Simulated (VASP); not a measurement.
# ZrS2 with r2SCAN: from relaxation to properties, part 3 of 5

Aim: relax ZrS2 with r2SCAN, compute its properties on that cell and hold them against experiment. The start is a computed cell from the Materials Project.

VASP 6.6.1; r2SCAN; plane waves and PAW (Zr_sv, S).

So far, gap on the k-mesh (eV): step 2 (relaxing cell and atoms (r2SCAN)) 1.45.

## 5. Total and projected DOS (r2SCAN)

Here the states are counted by energy and projected on the atoms. The mesh is finer than in the run before.

File INCAR:

```
SYSTEM = ZrS2
PREC = Accurate
ENCUT = 400
EDIFF = 1E-06
NELM = 100
ISMEAR = -5
SIGMA = 0.05
LREAL = .FALSE.
ALGO = Normal
METAGGA = R2SCAN
LASPH = .TRUE.
NBANDS = 25
LORBIT = 11
LWAVE = .FALSE.
LCHARG = .FALSE.
KPAR = 2
NEDOS = 2001
```

File POSCAR:

```
ZrS2
1.0
    3.6930938219      0.0000000000      0.0000000000
   -1.8465469109      3.1983130683      0.0000000000
    0.0000000000      0.0000000000      6.0605141059
Zr S
1 2
Direct
    0.0000000000      0.0000000000      0.0000000000
    0.6666666700      0.3333333300      0.7632653342
    0.3333333300      0.6666666700      0.2367346658
```

File KPOINTS:

```
Automatic mesh
0
Gamma
9 9 5
0 0 0
```

The projector-augmented-wave data sets are Zr_sv and S (PBE family, release 64).

On the command line:

```sh
mpirun -np 2 vasp_std
```

What it wrote:

```text
[... set-up lines as in an earlier step ...]
 entering main loop
       N       E                     dE             d eps       ncg     rms          rms(c)
DAV:   1     0.108616914644E+03    0.10862E+03   -0.10166E+04  2500   0.738E+02
DAV:   2    -0.455349233515E+02   -0.15415E+03   -0.14866E+03  3109   0.211E+02
DAV:   3    -0.541799904729E+02   -0.86451E+01   -0.85206E+01  4008   0.434E+01
DAV:   4    -0.543685491630E+02   -0.18856E+00   -0.18814E+00  3256   0.577E+00
DAV:   5    -0.543710934461E+02   -0.25443E-02   -0.25439E-02  3465   0.655E-01    0.173E+01
DAV:   6    -0.441404812045E+02    0.10231E+02   -0.58846E+00  3134   0.139E+01    0.776E+00
DAV:   7    -0.441258974302E+02    0.14584E-01   -0.72400E-01  3235   0.435E+00    0.410E+00
DAV:   8    -0.441609464387E+02   -0.35049E-01   -0.14048E-01  2969   0.181E+00    0.106E+00
DAV:   9    -0.441617980506E+02   -0.85161E-03   -0.28550E-02  3017   0.861E-01    0.412E-01
DAV:  10    -0.441621051279E+02   -0.30708E-03   -0.15705E-03  3160   0.245E-01    0.261E-01
DAV:  11    -0.441623150812E+02   -0.20995E-03   -0.72546E-04  2967   0.154E-01    0.917E-02
DAV:  12    -0.441623054454E+02    0.96357E-05   -0.66822E-05  3040   0.431E-02    0.290E-02
DAV:  13    -0.441623193627E+02   -0.13917E-04   -0.19231E-05  2730   0.270E-02    0.396E-02
DAV:  14    -0.441623197529E+02   -0.39016E-06   -0.13228E-06  2749   0.762E-03
   1 F= -.44162320E+02 E0= -.44162320E+02  d E =0.000000E+00
```

It took 2 min on 2 MPI ranks of AMD EPYC 7R43, shared host; peak memory 0.32 GiB; 4.1 min of CPU time.

From OUTCAR (step 5):

```text
   k-points           NKPTS =     50   k-points in BZ     NKDIM =     50   number of bands    NBANDS=     25

   NELECT =      24.0000    total number of electrons

 E-fermi :   3.8624

 k-point     1 :       0.0000    0.0000    0.0000
  band No.  band energies     occupation
    ...
      8       0.9629      2.00000
      9       0.9629      2.00000
     10       3.7407      2.00000
     11       3.7407      2.00000
     12       3.7868      2.00000
     13       5.7607      0.00000
     14       5.7607      0.00000
     15       6.6675      0.00000
     16       9.2194      0.00000
     17       9.2194      0.00000
    ...

  Total       -0.0628479     -0.0628479      0.0358507     -0.0000000      0.0000000      0.0000000
  in kB       -1.4066323     -1.4066323      0.8023944     -0.0000000      0.0000000      0.0000000
  external PRESSURE =      -0.6702901 kB  Pullay stress =       0.0000000 kB

 POSITION                                       TOTAL-FORCE (eV/Angst)
 -----------------------------------------------------------------------------------
      0.00000      0.00000      0.00000         0.000000      0.000000      0.000000
      1.84655      1.06610      4.62578        -0.000000      0.000000     -0.007856
     -0.00000      2.13221      1.43473         0.000000     -0.000000      0.007856
 -----------------------------------------------------------------------------------
    total drift:                                0.000000      0.000000     -0.000000

  FREE ENERGIE OF THE ION-ELECTRON SYSTEM (eV)
  ---------------------------------------------------
  free  energy   TOTEN  =       -44.1623197529 eV

  energy  without entropy=      -44.1623197529  energy(sigma->0) =      -44.16231975

[... 6 parts as in an earlier step ...]

[... 10 further parts left out ...]
```

Numbers from this step:

| Quantity | Value |
| --- | --- |
| irreducible k points | 50 |
| Fermi energy | 3.862 eV |
| pressure | -0.06703 GPa |
| valence top at k | 0.1111, 0, 0 |
| conduction bottom at k | 0, 0.4444, 0.4 |
| gap on the k-mesh | 1.391 eV |
| least direct gap on the k-mesh | 1.974 eV |

The density of states has structure finer than the step of the table below, so its rows give means over 1 eV, whole bins alone (the curve runs from -12.0 to 9.01 eV). Peaks (eV: height): total -11.8: 9.33, -3.1: 6.25, -2.6: 8.33, 3.8: 7.15; S p -3.1: 2.19, -2.6: 3.22, -2.1: 2.21, -1.2: 1.84; Zr d -2.6: 1.49, 2.0: 1.85, 3.8: 5.19, 5.3: 2.44; Zr s -3.8: 0.134, 3.8: 0.120, 8.5: 0.214, 8.9: 0.193; Zr p -11.8: 0.202, -2.1: 0.0883, -1.4: 0.0837, 8.5: 0.0835.

States under -12.0 eV and over 9.0 eV are left out. Table of density of states by energy, zero at the valence-band top; means over each step; values in states/eV/cell:

```csv
energy (eV),total,S p,Zr d,Zr s,Zr p,S s
-5,0,0,0,0,0,0
-4,1.88,0.618,0.191,0.0727,0.0117,0.0196
-3,3.92,1.43,0.604,0.0497,0.0451,0.0356
-2,2.98,1.22,0.350,0.0152,0.0466,0.0341
-1,2.80,1.37,0.133,0.00537,0.0528,0.0155
0,0.450,0.247,0.0100,1.3e-4,0.00502,0.00128
1,0.0330,0.00320,0.0163,3.5e-4,3.2e-5,2.3e-4
2,2.15,0.188,1.18,0.0154,0.00388,0.00947
3,1.93,0.196,1.19,0.00580,0.00395,0.00423
4,1.90,0.125,1.32,0.0198,0.00215,0.00253
5,2.28,0.313,1.15,0.00143,0.00382,0.0530
6,1.68,0.211,0.907,0.00528,0.00434,0.0588
7,0.455,0.0311,0.0694,0.00716,0.0114,0.0290
8,1.85,0.126,0.101,0.0821,0.0509,0.0922
```

The gap on this mesh is 1.39 eV. In the top eV of the valence band the largest shares in the PAW spheres are S p 52 %; in the lowest eV of the conduction band, Zr d 55 % and S p 9 %. The rest lies in smaller channels or between the spheres.

## 6. Zone-centre phonons (r2SCAN)

Zone-centre modes test whether the atoms sit at a minimum within this cell. IBRION = 6 takes the force constants from differences of forces between displaced cells, so the forces must be tight.

File INCAR:

```
SYSTEM = ZrS2
PREC = Accurate
ENCUT = 400
EDIFF = 1E-08
NELM = 100
ISMEAR = 0
SIGMA = 0.05
LREAL = .FALSE.
ALGO = Normal
METAGGA = R2SCAN
LASPH = .TRUE.
NBANDS = 18
LORBIT = 11
LWAVE = .FALSE.
LCHARG = .FALSE.
KPAR = 2
IBRION = 6
NFREE = 2
POTIM = 0.015
ISIF = 2
NSW = 1
```

POSCAR is that of step 5.

File KPOINTS:

```
Automatic mesh
0
Gamma
14 14 7
0 0 0
```

On the command line:

```sh
mpirun -np 2 vasp_std
```

What it wrote:

```text
[... set-up lines as in an earlier step ...]
 entering main loop
       N       E                     dE             d eps       ncg     rms          rms(c)
DAV:   1     0.120106918648E+03    0.12011E+03   -0.10571E+04  5184   0.103E+03
DAV:   2    -0.452344150075E+02   -0.16534E+03   -0.16201E+03  6780   0.269E+02
DAV:   3    -0.541864242393E+02   -0.89520E+01   -0.89063E+01  8948   0.568E+01
DAV:   4    -0.543652600193E+02   -0.17884E+00   -0.17845E+00  7394   0.751E+00
DAV:   5    -0.543711670754E+02   -0.59071E-02   -0.59040E-02  8144   0.105E+00    0.173E+01
DAV:   6    -0.441381139752E+02    0.10233E+02   -0.71818E+00  7196   0.193E+01    0.807E+00
DAV:   7    -0.441222539732E+02    0.15860E-01   -0.79246E-01  6782   0.586E+00    0.391E+00
DAV:   8    -0.441597277097E+02   -0.37474E-01   -0.14293E-01  7182   0.218E+00    0.831E-01
DAV:   9    -0.441617719849E+02   -0.20443E-02   -0.21253E-02  6824   0.929E-01    0.518E-01
DAV:  10    -0.441625138803E+02   -0.74190E-03   -0.18944E-03  7690   0.305E-01    0.260E-01
DAV:  11    -0.441626306101E+02   -0.11673E-03   -0.60577E-04  6320   0.174E-01    0.795E-02
DAV:  12    -0.441626742860E+02   -0.43676E-04   -0.76901E-05  5792   0.665E-02    0.292E-02
DAV:  13    -0.441626764514E+02   -0.21654E-05   -0.76086E-06  8402   0.185E-02    0.950E-03
DAV:  14    -0.441626764702E+02   -0.18816E-07   -0.11193E-06  6766   0.824E-03    0.252E-03
DAV:  15    -0.441626763350E+02    0.13519E-06   -0.11035E-07  7972   0.224E-03    0.929E-04
DAV:  16    -0.441626764739E+02   -0.13884E-06   -0.84450E-09  3624   0.845E-04    0.701E-04
DAV:  17    -0.441626764479E+02    0.26016E-07   -0.22052E-09  3378   0.429E-04    0.666E-05
DAV:  18    -0.441626764551E+02   -0.72550E-08   -0.29291E-10  3220   0.136E-04
   1 F= -.44162676E+02 E0= -.44162676E+02  d E =-.167750E-15
 Found     4 degrees of freedom:
 Finite differences POTIM= 0.01500 DOF=   4
 bond charge predicted
       N       E                     dE             d eps       ncg     rms          rms(c)
DAV:   1    -0.441536375346E+02    0.90389E-02   -0.63171E-01 13392   0.808E+00    0.137E-01
DAV:   2    -0.441621330183E+02   -0.84955E-02   -0.22937E-02 15732   0.126E+00    0.729E-02
DAV:   3    -0.441622448608E+02   -0.11184E-03   -0.29154E-04 17990   0.127E-01    0.452E-02
DAV:   4    -0.441622791508E+02   -0.34290E-04   -0.39026E-05 17160   0.542E-02    0.585E-03
DAV:   5    -0.441622800466E+02   -0.89572E-06   -0.17293E-06 19226   0.985E-03    0.540E-03
DAV:   6    -0.441622801062E+02   -0.59588E-07   -0.13764E-07 19378   0.243E-03    0.342E-03
DAV:   7    -0.441622801273E+02   -0.21107E-07   -0.58739E-08 16532   0.178E-03    0.592E-04
DAV:   8    -0.441622801294E+02   -0.21009E-08   -0.39859E-09  8644   0.454E-04
   2 F= -.44162280E+02 E0= -.44162280E+02  d E =-.239951E-15
[...]
3 F= -.44162280E+02 E0= -.44162280E+02  d E =-.244803E-15
[...]
4 F= -.44161003E+02 E0= -.44161003E+02  d E =-.391644E-15
[...]
5 F= -.44161003E+02 E0= -.44161003E+02  d E =-.389741E-15
[...]
6 F= -.44162150E+02 E0= -.44162150E+02  d E =-.856084E-16
[...]
7 F= -.44162150E+02 E0= -.44162150E+02  d E =-.863435E-16
[...]
8 F= -.44161449E+02 E0= -.44161449E+02  d E =-.602659E-16
 Finite differences progress:
  Degree of freedom:   4/  4
  Displacement:        1/  2
  Total:               7/  8
 bond charge predicted
       N       E                     dE             d eps       ncg     rms          rms(c)
DAV:   1    -0.441593876498E+02    0.20612E-02   -0.10215E+00  5198   0.443E+00    0.536E-01
DAV:   2    -0.441618094114E+02   -0.24218E-02   -0.33688E-02  5954   0.105E+00    0.219E-01
DAV:   3    -0.441617760948E+02    0.33317E-04   -0.11943E-03  7942   0.180E-01    0.138E-01
DAV:   4    -0.441617269937E+02    0.49101E-04   -0.20732E-04  6272   0.796E-02    0.581E-02
DAV:   5    -0.441617308209E+02   -0.38272E-05   -0.40949E-05  6856   0.368E-02    0.160E-02
DAV:   6    -0.441617302996E+02    0.52127E-06   -0.31561E-06  6280   0.117E-02    0.105E-02
DAV:   7    -0.441617300836E+02    0.21598E-06   -0.12004E-06  5890   0.598E-03    0.302E-03
DAV:   8    -0.441617301108E+02   -0.27170E-07   -0.14141E-07  6252   0.217E-03    0.992E-04
DAV:   9    -0.441617301462E+02   -0.35390E-07   -0.62927E-09  3490   0.587E-04    0.319E-04
DAV:  10    -0.441617301724E+02   -0.26235E-07   -0.62569E-09  3290   0.515E-04    0.149E-04
DAV:  11    -0.441617301676E+02    0.48012E-08   -0.10572E-09  3196   0.225E-04
   9 F= -.44161730E+02 E0= -.44161730E+02  d E =-.157611E-14
 Finite differences progress:
  Degree of freedom:   4/  4
  Displacement:        2/  2
  Total:               8/  8
```

The job ended after 58 min (2 MPI ranks; peak memory 1.8 GiB).

From OUTCAR (step 6):

```text
   k-points           NKPTS =    144   k-points in BZ     NKDIM =    144   number of bands    NBANDS=     18

   NELECT =      24.0000    total number of electrons

 E-fermi :   4.1021

 k-point     1 :       0.0000    0.0000    0.0000
  band No.  band energies     occupation
    ...
      8       0.9984      2.00000
      9       0.9984      2.00000
     10       3.7522      2.00000
     11       3.7522      2.00000
     12       3.7971      2.00000
     13       5.7677      0.00000
     14       5.7677      0.00000
     15       6.6429      0.00000
     16       9.1834      0.00000
     17       9.1834      0.00000
    ...

  Total       -0.2092472     -0.2092472     -0.2001756     -0.0000000      0.0000000      0.0000000
  in kB       -4.6832728     -4.6832728     -4.4802366     -0.0000000      0.0000000      0.0000000
  external PRESSURE =      -4.6155941 kB  Pullay stress =       0.0000000 kB

 POSITION                                       TOTAL-FORCE (eV/Angst)
 -----------------------------------------------------------------------------------
      0.00000      0.00000      0.00000        -0.000000      0.000000     -0.110473
      1.84655      1.06610      4.61078         0.000000     -0.000000      0.134315
     -0.00000      2.13221      1.43473        -0.000000      0.000000     -0.023842
 -----------------------------------------------------------------------------------
    total drift:                                0.000000      0.000000      0.000058

  FREE ENERGIE OF THE ION-ELECTRON SYSTEM (eV)
  ---------------------------------------------------
  free  energy   TOTEN  =       -44.1617301676 eV

  energy  without entropy=      -44.1617301676  energy(sigma->0) =      -44.16173017

 Eigenvectors and eigenvalues of the dynamical matrix
 ----------------------------------------------------

   1 f  =    9.797713 THz    61.560846 2PiTHz  326.816526 cm-1    40.520067 meV
             X         Y         Z           dx          dy          dz
      0.000000  0.000000  0.000000     0.000000    0.000000   -0.642389
      1.846547  1.066104  4.625780     0.000000    0.000000    0.541912
     -0.000000  2.132209  1.434734    -0.000000   -0.000000    0.541912

   2 f  =    9.494899 THz    59.658209 2PiTHz  316.715734 cm-1    39.267729 meV
             X         Y         Z           dx          dy          dz
      0.000000  0.000000  0.000000     0.000000    0.000000   -0.000000
      1.846547  1.066104  4.625780     0.000000    0.000000    0.707107
     -0.000000  2.132209  1.434734    -0.000000   -0.000000   -0.707107

   3 f  =    7.611362 THz    47.823598 2PiTHz  253.887707 cm-1    31.478050 meV
             X         Y         Z           dx          dy          dz
      0.000000  0.000000  0.000000    -0.000000   -0.000000    0.000000
      1.846547  1.066104  4.625780     0.600789    0.372898   -0.000000
     -0.000000  2.132209  1.434734    -0.600789   -0.372898    0.000000

   4 f  =    7.611362 THz    47.823598 2PiTHz  253.887707 cm-1    31.478050 meV
             X         Y         Z           dx          dy          dz
      0.000000  0.000000  0.000000    -0.000000    0.000000    0.000000
      1.846547  1.066104  4.625780     0.372898   -0.600789    0.000000
     -0.000000  2.132209  1.434734    -0.372898    0.600789    0.000000

   5 f  =    4.782800 THz    30.051217 2PiTHz  159.537026 cm-1    19.780061 meV
             X         Y         Z           dx          dy          dz
      0.000000  0.000000  0.000000    -0.546223   -0.339030   -0.000000
      1.846547  1.066104  4.625780     0.460182    0.285626    0.000000
     -0.000000  2.132209  1.434734     0.460182    0.285626    0.000000

   6 f  =    4.782800 THz    30.051217 2PiTHz  159.537026 cm-1    19.780061 meV
             X         Y         Z           dx          dy          dz
      0.000000  0.000000  0.000000     0.339030   -0.546223    0.000000
      1.846547  1.066104  4.625780    -0.285626    0.460182    0.000000
     -0.000000  2.132209  1.434734    -0.285626    0.460182    0.000000

   7 f/i=    0.001423 THz     0.008941 2PiTHz    0.047466 cm-1     0.005885 meV
             X         Y         Z           dx          dy          dz
      0.000000  0.000000  0.000000    -0.000000    0.000000    0.766379
      1.846547  1.066104  4.625780    -0.000000    0.000000    0.454238
     -0.000000  2.132209  1.434734    -0.000000    0.000000    0.454238

   8 f/i=    0.002403 THz     0.015095 2PiTHz    0.080139 cm-1     0.009936 meV
             X         Y         Z           dx          dy          dz
      0.000000  0.000000  0.000000    -0.734281   -0.218014   -0.000000
      1.846547  1.066104  4.625780    -0.435786   -0.129389   -0.000000
     -0.000000  2.132209  1.434734    -0.435786   -0.129389   -0.000000

   9 f/i=    0.002403 THz     0.015095 2PiTHz    0.080139 cm-1     0.009936 meV
             X         Y         Z           dx          dy          dz
      0.000000  0.000000  0.000000     0.218014   -0.734281    0.000000
      1.846547  1.066104  4.625780     0.129389   -0.435786    0.000000
     -0.000000  2.132209  1.434734     0.129389   -0.435786    0.000000

 ELASTIC MODULI CONTR FROM IONIC RELAXATION (kBar)
 Direction    XX          YY          ZZ          XY          YZ          ZX
 --------------------------------------------------------------------------------
 XX        -437.1330   -306.2198   -595.4975     -0.0000    208.3687      0.0000
 YY        -306.2198   -437.1330   -595.4975     -0.0000   -208.3687     -0.0000
 ZZ        -595.4975   -595.4975   -954.1024     -0.0000      0.0000      0.0000
 XY          -0.0000     -0.0000     -0.0000    -65.4566     -0.0000    208.3684
 YZ         208.3687   -208.3687      0.0000     -0.0000   -663.3025     -0.0000
 ZX           0.0000     -0.0000      0.0000    208.3684     -0.0000   -663.3005
 --------------------------------------------------------------------------------

[... 6 parts as in an earlier step ...]

[... 10 further parts left out ...]
```

The last energy, forces, stress and levels in OUTCAR belong to the last displaced cell, not to the cell of POSCAR.

This step gave:

```yaml
bands: 18
irreducible_k_points: 144
pressure_of_the_cell: -0.06582 GPa
largest_force_of_the_cell: 0.009228 eV/Å
```

Transverse limit, no LO-TO splitting. The modes at Γ (shares of kinetic energy by element, %):

```csv
mode,frequency (cm⁻¹),symmetry,Zr %,S %
1,-0.1,acoustic,59,41
2,-0.1,acoustic,59,41
3,0.0,acoustic,59,41
4,159.5,Eu,41,59
5,159.5,Eu,41,59
6,253.9,Eg,0,100
7,253.9,Eg,0,100
8,316.7,A1g,0,100
9,326.8,A2u,41,59
```

Displacements in mode 4 (159.5 cm⁻¹), the largest set to 1:
```
Zr1  0.44 -0.70  0.00
S2  -0.62  1.00  0.00
S3  -0.62  1.00  0.00
```

Displacements in mode 9 (326.8 cm⁻¹), the largest set to 1:
```
Zr1  0.00  0.00 -0.70
S2   0.00  0.00  1.00
S3   0.00  0.00  1.00
```

The three acoustic modes lie within 0.1 cm⁻¹ of zero, and all others are real. By the characters of their eigenvectors the optical modes sort into (cm⁻¹) Raman active: Eg 254, A1g 317; infrared active: Eu 160, A2u 327. With a centre of inversion no mode is active in both.

(Continued in part 4 of 5.)

[Lines on the potential files, build, host, timing and source positions are cut from VASP's logs without a mark.]

[Logs are printed without paths, hosts, clocks, repeated set-up lines and the standing remarks that a program may print on its own settings, such as how far it seeks lower states.]

[Hosts, paths, dates, database ids (printed as entryN), source tags and the programs' standing remarks are cut or masked in the printed files.]

[A measured line is paired with the nearest computed mode of its activity, which favours agreement.]

[In band tables of VASP the shares of atoms and orbitals are scaled to a sum of 1 inside the atoms' spheres.]
